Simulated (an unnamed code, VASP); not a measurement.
**Cross-check of GaN between VASP and the unnamed code**

One calculation is typed for both programs; each brings its own data sets. How far apart do they land? Of the first pair: The structure shown is the start of the unnamed-code relaxation below; VASP solves that cell, so the two are compared at the walk's first step.

Method: plane waves, with VASP 6.6.1 beside it; LDA, in the unnamed code.

## Step 1: Starting point

Symmetry: R3m, No. 160, trigonal system. Conventional cell: a = 3.056 Å, b = 3.056 Å, c = 7.789 Å, α = 90.00°, β = 90.00°, γ = 120.00°. Nearest to N lie 4 Ga at 1.89 to 1.92 Å. Ga has 4 N at 1.89 to 1.92 Å nearest. Farther neighbours and most contacts between anions are not listed.

As a file:

```
N Ga
1.0
     0.05849    2.21926    2.21926
     2.21926    0.05849    2.21926
     2.21926    2.21926    0.05849
N Ga
1 1
Direct
  0.24838 0.24838 0.24838
  0.00162 0.00162 0.00162
```

## Step 2: unnamed code: relaxation, LDA

The unnamed code runs on its PAW soft_1 files.

The two programs are compared at the cell with which this relaxation starts, whose forces are those of its first step.

input.yaml reads:

```yaml
crystal:
  lattice:
    - [0.058488643, 2.2192630787, 2.2192630787]
    - [2.2192630787, 0.058488643, 2.2192630787]
    - [2.2192630787, 2.2192630787, 0.058488643]
  atoms:
    - { symbol: "N", position: [0.2483778883, 0.2483778883, 0.2483778883] }
    - { symbol: Ga, position: [0.0016221117, 0.0016221117, 0.0016221117] }
  conventional_axes: [[-1, 1, 0], [0, -1, 1], [1, 1, 1]]
kpoints:
  mp_grid: { grid: [12, 12, 12] }
hamiltonian:
  xc: lda
  pseudopotentials: { kind: paw, paw: { folder: soft_1 }, xc_functional: pbe }
scf:
  occupations: { method: fixed }
output:
  forces: true
  stress: true
  eigenvalues: true
relax:
  adjacent_minimum: "off"
  f_tol: 0.001
  max_steps: 60
  cell: { stress_tol: 0.01, fix: [a, b, gamma] }
```

The run is started by

```console
$ dft run input.yaml --threads 4 --pin off --max-ram 10240MiB --backend cpu --events-out ev --progress --plain --runs-dir out
```

Numbers of over 12 decimals in the logs are rounded to 6 here.

Output:

```text
Engine: dft, x86_64-unknown-linux-gnu
Pseudopotentials: kind: paw
Pseudopotential: N, paw, valence charge 5, recommended cutoff 420 eV (normal), soft_1/N.paw
Pseudopotential: Ga, paw, valence charge 13, recommended cutoff 420 eV (normal), soft_1/Ga.paw
Functional definition: SPW92
  exchange = slater_x
  correlation = pw_c
Crystal: 2 atoms, lattice volume = 20.996 Å³
Basis set: ecut = 420 eV, 411 PW (Γ)
Bands: 13, of which v1, the nominal top of the filled ones, is band 9 counted from 1 (8 counted from 0)
Symmetry: 6 space group operations
Space group: R3m (ITA 160), of the structure as read, at distance tolerance 2.8e-5 Å
k-points: 189 of 1728 (time reversal used)
Non-local potential: N, projectors of the file, l = 0: 2, l = 1: 2, l = 2: 1
Non-local potential: Ga, projectors of the file, l = 0: 2, l = 1: 2, l = 2: 3, l = 3: 1
PAW form: soft (Blöchl's): semilocal exchange-correlation on the pseudo side does not see the compensation charge
PAW frozen core: N, regenerated for the run's functional, and the local potential with it (the file was generated under x = pbe(κ = 0.804, μ = 0.219515), c = pbe(β = 0.066725))
PAW frozen core: Ga, regenerated for the run's functional, and the local potential with it (the file was generated under x = pbe(κ = 0.804, μ = 0.219515), c = pbe(β = 0.066725))
PAW one-centre angular grid: N, 110 points (default); XC on 64 Gauss nodes
PAW one-centre angular grid: Ga, 590 points (default); XC on 64 Gauss nodes
Initial density: superposition of atomic densities (chi_scale 0.1, normalization cell, long waves kept (reshape's long-wave potential 0.00 eV rms))
Initial wavefunctions: pseudopotential atomic-orbital guess
Functional: x = slater, c = lda
SCF iter   1: F=—  HF=-4082.743865 eV  |F-HF|=—  |Δ(HF+E_count)|=         —  Δρ=1.14e-1  dr2=2.45e0  ethr=3.10e-3  ⟨swp⟩=4.1  Hψ=11073  notcnv=0  defer=212
preconditioner: auto → none  [insulator: Δε(μ)=3.121 eV  Ē_g=19.723 eV  n_scr=8 (ndim 8)  ℏωp=34.4 eV  f_vac=0.000  ε∞_Penn≈4.0]
SCF iter   2: F=—  HF=-4082.148847 eV  |F-HF|=—  |Δ(HF+E_count)|=   5.95e-1  Δρ=6.05e-2  dr2=4.62e-1  ethr=3.10e-3  ⟨swp⟩=2.3  Hψ=6305  notcnv=0  defer=47
SCF iter   3: F=—  HF=-4082.033686 eV  |F-HF|=—  |Δ(HF+E_count)|=   1.15e-1  Δρ=1.95e-2  dr2=3.76e-2  ethr=2.57e-3  ⟨swp⟩=2.0  Hψ=3535  notcnv=0  defer=378
SCF iter   4: F=—  HF=-4082.027523 eV  |F-HF|=—  |Δ(HF+E_count)|=   6.16e-3  Δρ=7.92e-3  dr2=5.69e-3  ethr=2.09e-4  ⟨swp⟩=2.0  Hψ=4854  notcnv=0  defer=378
SCF iter   5: F=—  HF=-4082.024560 eV  |F-HF|=—  |Δ(HF+E_count)|=   2.96e-3  Δρ=8.47e-4  dr2=4.11e-5  ethr=3.16e-5  ⟨swp⟩=2.0  Hψ=4472  notcnv=0  defer=378
SCF iter   6: F=—  HF=-4082.024549 eV  |F-HF|=—  |Δ(HF+E_count)|=   1.18e-5  Δρ=1.19e-4  dr2=1.28e-6  ethr=2.28e-7  ⟨swp⟩=2.0  Hψ=3591  notcnv=0  defer=18
SCF iter   7: F=-4082.024548 eV  HF=-4082.024548 eV  |F-HF|=3.67e-9  |Δ(HF+E_count)|=   9.49e-8  Δρ=1.11e-5  dr2=1.15e-8  ethr=5.56e-10  ⟨swp⟩=6.1  Hψ=12329  notcnv=0
SCF 1 converged in 7 iterations: F = -4082.024548 eV  dr2 = 1.15e-8
  greatest PAW one-centre occupation: 0.996 electrons in one spin orbital (limit 2), on the Ga atom at site 1 (counted from 0), in its partial waves of l = 2
relax step   1: F+E_penalty+E_count = -4082.02454845 eV  Δ(F+E_penalty+E_count) = +0.000e0 eV  max|allowed force component| = 8.775e-2 eV/Å  Δτ_max = 0.0000 Å  P = +11.734 GPa  Ω = 20.996 Å³  fix = [a, b, gamma]  reactions: a +16.838, b +16.838 GPa  (7 SCF iters, dr2 threshold 1.00e-7 eV, accepted)
[...]
relax step   4: F+E_penalty+E_count = -4082.02584871 eV  Δ(F+E_penalty+E_count) = -3.060e-5 eV  max|allowed force component| = 9.364e-4 eV/Å  Δτ_max = 0.0004 Å  P = +10.393 GPa  Ω = 21.095 Å³  energy of the carried Pulay correction = -2.482e-4 eV  fix = [a, b, gamma]  reactions: a +15.559, b +15.559 GPa  (3 SCF iters, dr2 threshold 1.17e-7 eV, accepted)
[...]
relax step   5: F+E_penalty+E_count = -4082.02584365 eV  Δ(F+E_penalty+E_count) = +5.064e-6 eV  max|allowed force component| = 4.889e-5 eV/Å  Δτ_max = 0.0000 Å  P = +10.370 GPa  Ω = 21.097 Å³  energy of the carried Pulay correction = -2.537e-4 eV  fix = [a, b, gamma]  reactions: a +15.553, b +15.553 GPa  (3 SCF iters, dr2 threshold 9.21e-9 eV, accepted)
[...]
relax step   6: F+E_penalty+E_count = -4082.02611702 eV  Δ(F+E_penalty+E_count) = -2.734e-4 eV  max|allowed force component| = 2.423e-5 eV/Å  Δτ_max = 0.0000 Å  P = +10.387 GPa  Ω = 21.097 Å³  fix = [a, b, gamma]  reactions: a +15.566, b +15.566 GPa  stress off target by 3.09e-2 GPa on what of the cell is left free  SCF on the basis re-selected at this cell (its energy is not comparable with the rows above)  (6 SCF iters)
[...]
relax step   7: F+E_penalty+E_count = -4082.02611372 eV  Δ(F+E_penalty+E_count) = +3.300e-6 eV  max|allowed force component| = 6.737e-6 eV/Å  Δτ_max = 0.0000 Å  P = +10.371 GPa  Ω = 21.099 Å³  energy of the carried Pulay correction = -3.427e-6 eV  fix = [a, b, gamma]  reactions: a +15.557, b +15.557 GPa  (3 SCF iters, dr2 threshold 2.39e-9 eV, accepted)
[...]
relax step   8: F+E_penalty+E_count = -4082.02611851 eV  Δ(F+E_penalty+E_count) = -4.790e-6 eV  max|allowed force component| = 2.427e-6 eV/Å  Δτ_max = 0.0000 Å  P = +10.371 GPa  Ω = 21.099 Å³  fix = [a, b, gamma]  reactions: a +15.557, b +15.557 GPa  stress off target by 1.04e-3 GPa on what of the cell is left free  SCF on the basis re-selected at this cell (its energy is not comparable with the rows above)  (4 SCF iters)
basis re-selected at this cell: Δ(F+E_penalty+E_count) = -4.790e-6 eV, ΔP = +0.000 GPa vs the last step (what re-selecting the basis moved, of the pressure what is left beyond the Pulay correction that the steps carried, after the strain that the cell walked since its last selection, with what the two solves' SCF thresholds leave and, on support functions, any second-order correction that the steps lacked; it is no m [...]
SCF converged after 4 iterations
Free energy (F): -4082.026119 eV
Harris-Foulkes:  -4082.026119 eV  (|F-HF|=1.36e-12)
Internal energy: -4082.026119 eV  (E = F + TS)
E sigma→0 (E₀):  -4082.026119 eV
Fermi energy:    10.682845 eV
--- Per-component energies (eV) ---
  E_band       = 6.978395
  E_kinetic    = 243.825492
  E_local      = -1352.676335  (includes V_loc(G=0)·N_el)
  E_nonlocal   = -51.572218
  E_hartree    = 869.932727
  E_xc         = -122.581799
  E_vxc        = -132.379664  (∫ρ·V_xc dr)
  E_paw        = -2039.531535  (= ΣΔE_a)
  E_vpaw       = -440.084943  (= ΣTr[D̂ρ^β])
  E_aug_tail   = 0.000616  (compensation charges beyond the density's cutoff)
  E_ewald      = -1631.231592
  E_core_change = 1.808525  (= ΣΔE_core)
  E_smearing   = -0.000000  (= −TS)
  E_closure    = 0.000000  (closes the sum)
  Σ components = -4082.026119   (vs F -4082.026119, Δ=0.00e0)
--- Forces (eV/Å), atoms counted from 1 ---
  atom   1  N     -0.00000281    -0.00000281    -0.00000281
  atom   2  Ga     0.00000204     0.00000204     0.00000204
  max |Σ_I F_I| component: 7.75e-7 eV/Å
--- Stress (GPa, compression-positive) ---
       10.371150      -5.186097      -5.186097
       -5.186097      10.371150      -5.186097
       -5.186097      -5.186097      10.371150
  P = ⅓ Tr σ = 10.3711 GPa (103.711 kbar)
--- Band table (eV; the first three rows and the last of 189) ---
  k-point 0: bands = [... 5 lower, -2.7417, 10.3188, 10.6828, 10.6828, 12.7622, 20.5686, 21.5746, 21.5746]
  k-point 1: bands = [... 5 lower, -2.7431, 9.8327, 10.2955, 10.5954, 13.3470, 20.6822, 21.2031, 21.6779]
  k-point 2: bands = [... 5 lower, -2.7435, 8.3497, 10.0502, 10.3667, 14.2452, 20.2689, 21.1935, 21.8430]
  k-point 188: bands = [... 5 lower, -1.5354, 2.6841, 9.6999, 9.6999, 16.1111, 19.3650, 21.7128, 21.7128]
--- Relaxed structure (6 steps of the walk, 6 accepted, 2 SCFs on fresh bases) ---
  F+E_penalty+E_count = -4082.02611851 eV   max|allowed force component| = 2.427e-6 eV/Å   (the final SCF, on the basis selected at the relaxed cell)
  cell:  # Å, volume = 21.0987 Å³
    - [0.065797, 2.226571, 2.226571]
    - [2.226571, 0.065797, 2.226571]
    - [2.226571, 2.226571, 0.065797]
  atoms:
    - { symbol: N, position: [0.247480, 0.247480, 0.247480] }
    - { symbol: Ga, position: [0.00251953, 0.00251953, 0.00251953] }
```

Run time: 16 s. Hardware: 4 threads of Intel Xeon at 2.70GHz, shared host; peak memory 0.42 GiB.

Reading the cycles: dr2 is the Hartree energy of the density residual (eV), the measure of convergence; HF is the Harris–Foulkes estimate of the energy, which meets the free energy F at convergence.

## Step 3: VASP: single point, LDA, start cell

The same cell, functional (in two slightly different forms) and mesh now go to VASP, with its own data sets.

Lines of VASP's logs that name or quote its potential files are left out.

INCAR reads:

```
SYSTEM = GaN
PREC = Accurate
ENCUT = 520
EDIFF = 1E-06
NELM = 120
ISMEAR = 0
SIGMA = 0.01
LREAL = .FALSE.
ALGO = Normal
GGA = CA
NBANDS = 15
LORBIT = 11
LWAVE = .FALSE.
LCHARG = .FALSE.
ISIF = 2
LASPH = .TRUE.
GGA_COMPAT = .FALSE.
EFERMI = MIDGAP
KPAR = 2
```

POSCAR reads:

```
GaN
1.0
    0.0584890000      2.2192630000      2.2192630000
    2.2192630000      0.0584890000      2.2192630000
    2.2192630000      2.2192630000      0.0584890000
N Ga
1 1
Direct
    0.2483778684      0.2483778684      0.2483778684
    0.0016221872      0.0016221872      0.0016221872
```

KPOINTS reads:

```
Automatic mesh
0
Gamma
12 12 12
0 0 0
```

The projector-augmented-wave data sets are N and Ga_d (LDA family, release 64).

The run is started by

```console
$ mpirun -np 2 vasp_std
```

Output:

```text
[banner, memory and clock lines left out]
running    2 mpi-ranks, on    1 nodes
 distrk:  each k-point on    1 cores,    2 groups
 distr:  one band on    1 cores,    1 groups

 POSCAR found type information on POSCAR N Ga
 POSCAR found :  2 types and       2 ions
 LDA part: xc-table for (Slater(with rela. corr.)+CA(PZ))
 , standard interpolation
 POSCAR, INCAR and KPOINTS ok, starting setup
 FFT: planning ... GRIDC
 FFT: planning ... GRID_SOFT
 FFT: planning ... GRID
 WAVECAR not read
 entering main loop
       N       E                     dE             d eps       ncg     rms          rms(c)
DAV:   1     0.762506707839E+02    0.76251E+02   -0.95043E+03  6412   0.220E+03
DAV:   2    -0.109310309463E+02   -0.87182E+02   -0.81797E+02  6524   0.330E+02
DAV:   3    -0.160132708816E+02   -0.50822E+01   -0.50639E+01  6447   0.695E+01
DAV:   4    -0.160647029810E+02   -0.51432E-01   -0.51426E-01  7229   0.732E+00
DAV:   5    -0.160653543170E+02   -0.65134E-03   -0.65133E-03  6676   0.768E-01    0.784E+00
DAV:   6    -0.139261801380E+02    0.21392E+01   -0.52032E+00  8505   0.461E+01    0.269E+00
DAV:   7    -0.138998246409E+02    0.26355E-01   -0.28602E-01  6671   0.619E+00    0.172E+00
DAV:   8    -0.138738972302E+02    0.25927E-01   -0.59750E-02  7123   0.301E+00    0.620E-01
DAV:   9    -0.138711803057E+02    0.27169E-02   -0.12370E-02  8090   0.270E+00    0.164E-01
DAV:  10    -0.138711125877E+02    0.67718E-04   -0.15838E-03  7011   0.628E-01    0.493E-02
DAV:  11    -0.138710721732E+02    0.40414E-04   -0.16575E-04  8533   0.216E-01    0.591E-03
DAV:  12    -0.138710736729E+02   -0.14997E-05   -0.12805E-05  6489   0.411E-02    0.669E-03
DAV:  13    -0.138710736629E+02    0.10019E-07   -0.26565E-07  4039   0.116E-02
   1 F= -.13871074E+02 E0= -.13871074E+02  d E =0.000000E+00
```

Parts of OUTCAR (step 3):

```text
ion  position               nearest neighbor table
   1  0.248  0.248  0.248-   2 1.89   2 1.89   2 1.89   2 1.92
   2  0.002  0.002  0.002-   1 1.89   1 1.89   1 1.89   1 1.92

  LATTYP: Found a trigonal (rhomboedric) cell.
 ALAT       =     3.1390567834
 COS(alpha) =     0.5261724078

 Subroutine GETGRP returns: Found  6 space group operations
 (whereof  6 operations were pure point group operations)

The static configuration has the point symmetry C_3v.

 Found    189 irreducible k-points:

   k-points           NKPTS =    189   k-points in BZ     NKDIM =    189   number of bands    NBANDS=     15

   dimension x,y,z NGX =    24 NGY =   24 NGZ =   24
   dimension x,y,z NGXF=    48 NGYF=   48 NGZF=   48

   ENCUT  =  520.0 eV  38.22 Ry    6.18 a.u.   5.84  5.84  5.84*2*pi/ulx,y,z

   NELECT =      18.0000    total number of electrons

 k-points in reciprocal lattice and weights: Automatic mesh
   0.00000000  0.00000000  0.00000000       0.001
   0.08333333 -0.00000000 -0.00000000       0.003
   0.16666667  0.00000000  0.00000000       0.003
   0.25000000  0.00000000  0.00000000       0.003
   0.33333333  0.00000000  0.00000000       0.003
   0.41666667  0.00000000  0.00000000       0.003
   0.50000000  0.00000000  0.00000000       0.002
   0.08333333  0.08333333  0.00000000       0.003
   0.16666667  0.08333333 -0.00000000       0.007
[...]
-0.41666667  0.50000000  0.41666667       0.003
   0.50000000  0.50000000  0.50000000       0.001

 average (electrostatic) potential at core
       1 -61.0654       2 -63.7803

 E-fermi :   7.2072

 k-point     1 :       0.0000    0.0000    0.0000
  band No.  band energies     occupation
    ...
      5      -7.2277      2.00000
      6      -7.2277      2.00000
      7       5.8380      2.00000
      8       6.1276      2.00000
      9       6.1276      2.00000
     10       8.2868      0.00000
     11      16.0892      0.00000
     12      17.0241      0.00000
     13      17.0241      0.00000
     14      24.3228      0.00000
    ...

 k-point     2 :       0.0833   -0.0000   -0.0000
  band No.  band energies     occupation
    ...
      5      -7.2299      2.00000
      6      -7.2291      2.00000
      7       5.2993      2.00000
      8       5.7962      2.00000
      9       6.0381      2.00000
     10       8.8660      0.00000
     11      16.1917      0.00000
     12      16.6706      0.00000
     13      17.1363      0.00000
     14      23.8525      0.00000
    ...

 k-point     3 :       0.1667    0.0000    0.0000
  band No.  band energies     occupation
    ...
      5      -7.2329      2.00000
      6      -7.2296      2.00000
      7       3.8028      2.00000
      8       5.5595      2.00000
      9       5.8050      2.00000
     10       9.7653      0.00000
     11      15.7517      0.00000
     12      16.6919      0.00000
     13      17.3280      0.00000
     14      22.9401      0.00000
    ...

  Total        1.7190705      1.7190705      1.7190705     -0.6759907     -0.6759907     -0.6759907
  in kB      131.1780706    131.1780706    131.1780706    -51.5832017    -51.5832017    -51.5832017
  external PRESSURE =     131.1780706 kB  Pullay stress =       0.0000000 kB

  energy-cutoff  :      520.00
  volume of cell :       21.00
      direct lattice vectors                 reciprocal lattice vectors
     0.058489000  2.219263000  2.219263000    -0.234408176  0.228388952  0.228388952
     2.219263000  0.058489000  2.219263000     0.228388952 -0.234408176  0.228388952
     2.219263000  2.219263000  0.058489000     0.228388952  0.228388952 -0.234408176

 POSITION                                       TOTAL-FORCE (eV/Angst)
 -----------------------------------------------------------------------------------
      1.11696      1.11696      1.11696        -0.096215     -0.096215     -0.096215
      0.00730      0.00730      0.00730         0.096215      0.096215      0.096215
 -----------------------------------------------------------------------------------
    total drift:                                0.000174      0.000174      0.000173

  FREE ENERGIE OF THE ION-ELECTRON SYSTEM (eV)
  ---------------------------------------------------
  free  energy   TOTEN  =       -13.8710736629 eV

  energy  without entropy=      -13.8710736629  energy(sigma->0) =      -13.87107366

 total charge
# of ion       s       p       d       tot
------------------------------------------
    1        1.209   2.555   0.000   3.765
    2        0.816   1.019  10.234  12.070
--------------------------------------------------
tot          2.026   3.575  10.234  15.834

[... 3 further parts left out ...]
```

The run ends at a pressure of 13.12 GPa, with forces up to 0.17 eV/Å.

## Step 4: Side by side

Known differences besides the potentials themselves: the two LDA forms differ slightly; fixed occupations in the unnamed code, narrow Gaussian smearing in VASP; the cutoff is 420 eV in the unnamed code and 520 eV in VASP; VASP's log shows a relativistic correction to its local exchange, the unnamed code's none. Total energies have different zeros and are not compared.

Forces (eV/Å; atoms numbered as in POSCAR):

| atom | unnamed code x, y, z | VASP x, y, z |
| --- | --- | --- |
| N1 | -0.088, -0.088, -0.088 | -0.096, -0.096, -0.096 |
| Ga2 | 0.088, 0.088, 0.088 | 0.096, 0.096, 0.096 |

The forces differ by 8.5 meV/Å r.m.s., which is 8.8 % of the r.m.s. force of 0.096 eV/Å (both taken over all components).

(Continued in part 2 of 2.)

[Lines on the potential files, build, host, timing and source positions are cut from VASP's logs without a mark.]

[Logs are printed without paths, hosts, clocks, repeated set-up lines and the standing remarks that a program may print on its own settings, such as how far it seeks lower states.]

[Hosts, paths, dates, database ids (printed as entryN), source tags and the programs' standing remarks are cut or masked in the printed files.]

[VASP runs that did not converge can be left out without a line of their own.]
